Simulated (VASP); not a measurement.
# CuF2: how cutoff and mesh change the moments, part 2 of 2

How far do the magnetic moments of CuF2 depend on cutoff and mesh? The starting structure is a measured crystal structure from the Crystallography Open Database. The reference starts from antiferromagnetic moments, in one pattern that fits into this cell.

VASP 6.6.1.

Results so far: reference 0.58 μB on Cu; a 4×3×3 mesh 0.58 μB on Cu.

## 4. Run with a 10×6×6 mesh (continued)

Level of this step: PBEsol, spin-polarised from an antiferromagnetic start; plane waves and PAW (Cu, F) (VASP).

OUTCAR, selected parts (step 4):

```text
  Total       -0.3027854     -0.6882328     -0.7691588      0.0000000      0.0000000      0.0972317
  in kB       -7.0597349    -16.0468140    -17.9336813      0.0000000      0.0000000      2.2670520
  external PRESSURE =     -13.6800768 kB  Pullay stress =       0.0000000 kB

 POSITION                                       TOTAL-FORCE (eV/Angst)
 -----------------------------------------------------------------------------------
     -1.39343      2.27000      2.27947        -0.000000      0.000000      0.000000
      0.00000      0.00000      0.00000         0.000000      0.000000      0.000000
     -1.37957      0.90800      3.64715        -0.003495      0.158146     -0.160120
      0.51927      3.17800      3.19125         0.003495      0.158146      0.160120
      1.91271      3.63200      0.91179         0.003495     -0.158146      0.160120
      0.01386      1.36200      1.36768        -0.003495     -0.158146     -0.160120
 -----------------------------------------------------------------------------------
    total drift:                                0.000000      0.000000     -0.000000

  FREE ENERGIE OF THE ION-ELECTRON SYSTEM (eV)
  ---------------------------------------------------
  free  energy   TOTEN  =       -25.2957596211 eV

  energy  without entropy=      -25.2957552504  energy(sigma->0) =      -25.29575744

[... 2 parts as in an earlier step ...]

[... 2 further parts left out ...]
[key lines of the parts left out:]
E-fermi :   1.5483
```

A 10×6×6 mesh: the moments inside the Cu spheres have a mean size of 0.58 μB, and the cell carries 0.00 μB, with a gap of 0.11 eV on the mesh.

## 5. Run with a cutoff of 640 eV

Against step 2 the input has ENCUT = 640.

Contents of INCAR:

```
SYSTEM = CuF2
PREC = Accurate
ENCUT = 640
EDIFF = 1E-07
NELM = 200
ISMEAR = 0
SIGMA = 0.03
LREAL = .FALSE.
ALGO = Normal
GGA = PS
NBANDS = 34
ISPIN = 2
MAGMOM = 0.72 -0.72 0 0 0 0
LASPH = .TRUE.
LMAXMIX = 4
LORBIT = 11
LWAVE = .FALSE.
LCHARG = .FALSE.
KPAR = 8
```

Contents of POSCAR:

```
CuF2
1.0
    3.3200000000      0.0000000000      0.0000000000
    0.0000000000      4.5400000000      0.0000000000
   -2.7868682953      0.0000000000      4.5589330534
Cu F
2 4
Direct
    0.0000000000      0.5000000000      0.5000000000
    0.0000000000      0.0000000000      0.0000000000
    0.2560000000      0.2000000000      0.8000000000
    0.7440000000      0.7000000000      0.7000000000
    0.7440000000      0.8000000000      0.2000000000
    0.2560000000      0.3000000000      0.3000000000
```

Contents of KPOINTS:

```
Automatic mesh
0
Gamma
8 6 6
0 0 0
```

Potentials, in the order of the species: Cu and F (PBE family, release 64).

Run with:

```bash
$ mpirun -np 8 vasp_std
```

The log of the run:

```text
[... set-up lines as in an earlier step ...]
 entering main loop
       N       E                     dE             d eps       ncg     rms          rms(c)
DAV:   1     0.672585371113E+03    0.67259E+03   -0.27838E+04 14578   0.243E+03
DAV:   2     0.702161065326E+02   -0.60237E+03   -0.55060E+03 14986   0.539E+02
DAV:   3    -0.261158023044E+02   -0.96332E+02   -0.92286E+02 16046   0.229E+02
DAV:   4    -0.306782743566E+02   -0.45625E+01   -0.45163E+01 19570   0.527E+01
[...]
DAV:  15    -0.253077347415E+02   -0.68897E-05   -0.17714E-05 21578   0.648E-02    0.107E-02
DAV:  16    -0.253077342421E+02    0.49941E-06   -0.32501E-06 22342   0.342E-02    0.526E-03
DAV:  17    -0.253077342247E+02    0.17348E-07   -0.60508E-07 14728   0.169E-02
   1 F= -.25307734E+02 E0= -.25307732E+02  d E =-.528328E-05  mag=    -0.0000
```

It took 2.9 min on 8 MPI ranks of Intel Xeon Platinum 8375C at 2.90GHz (Ice Lake), shared host; peak memory 4.6 GiB; 23 min of CPU time.

Parts of OUTCAR (step 5):

```text
  Total        0.0432111     -0.3304138     -0.4169074      0.0000000      0.0000000      0.1105849
  in kB        1.0075096     -7.7039182     -9.7205991      0.0000000      0.0000000      2.5783932
  external PRESSURE =      -5.4723359 kB  Pullay stress =       0.0000000 kB

 POSITION                                       TOTAL-FORCE (eV/Angst)
 -----------------------------------------------------------------------------------
     -1.39343      2.27000      2.27947        -0.000000      0.000000      0.000000
      0.00000      0.00000      0.00000         0.000000      0.000000      0.000000
     -1.37957      0.90800      3.64715        -0.002667      0.157162     -0.159864
      0.51927      3.17800      3.19125         0.002667      0.157162      0.159864
      1.91271      3.63200      0.91179         0.002667     -0.157162      0.159864
      0.01386      1.36200      1.36768        -0.002667     -0.157162     -0.159864
 -----------------------------------------------------------------------------------
    total drift:                                0.000000     -0.000000     -0.000000

  FREE ENERGIE OF THE ION-ELECTRON SYSTEM (eV)
  ---------------------------------------------------
  free  energy   TOTEN  =       -25.3077342247 eV

  energy  without entropy=      -25.3077289414  energy(sigma->0) =      -25.30773158

 magnetization (x)
# of ion       s       p       d       tot
------------------------------------------
    1       -0.004  -0.004   0.592   0.584
    2        0.004   0.004  -0.592  -0.584
    3        0.000   0.000   0.000   0.000
    4       -0.000  -0.000   0.000  -0.000
    5        0.000   0.000   0.000   0.000
    6       -0.000  -0.000   0.000  -0.000
--------------------------------------------------
tot          0.000   0.000   0.000   0.000

[... 1 part as in an earlier step ...]

[... 2 further parts left out ...]
[key lines of the parts left out:]
E-fermi :   1.5468
```

A cutoff of 640 eV: the moments inside the Cu spheres have a mean size of 0.58 μB, and the cell carries 0.00 μB, with a gap of 0.11 eV on the mesh.

## 6. The runs compared

| run | mean size of the moment on Cu (μB) | cell (μB) | gap on the mesh (eV) | core minutes |
| --- | --- | --- | --- | --- |
| reference | 0.58 | 0.0 | 0.11 | 12.1 |
| a 4×3×3 mesh | 0.58 | 0.0 | 0.22 | 1.63 |
| a 10×6×6 mesh | 0.58 | 0.0 | 0.11 | 14.0 |
| a cutoff of 640 eV | 0.58 | 0.0 | 0.11 | 23.1 |

Core minutes are wall time times ranks of the run shown, on a shared host.

## 7. Summary of results

```json
{
 "mean size of the moment on Cu, reference": "0.58 μB",
 "mean size of the moment on Cu, a 4×3×3 mesh": "0.58 μB",
 "mean size of the moment on Cu, a 10×6×6 mesh": "0.58 μB",
 "mean size of the moment on Cu, a cutoff of 640 eV": "0.58 μB"
}
```

**Reading.** The Cu moment is 0.58 μB in the reference and no setting moves it by more than 0.005 μB. On finer settings it changes by +0.000 μB with a 10×6×6 mesh, not denser along every axis, and +0.001 μB with a cutoff of 640 eV. The functional and the magnetic order aren't tested here. Further runs on this material are not shown.

[Lines on the potential files, build, host, timing and source positions are cut from VASP's logs without a mark.]

[Logs are printed without paths, hosts, clocks, repeated set-up lines and the standing remarks that a program may print on its own settings, such as how far it seeks lower states.]

[Hosts, paths, dates, database ids (printed as entryN), source tags and the programs' standing remarks are cut or masked in the printed files.]
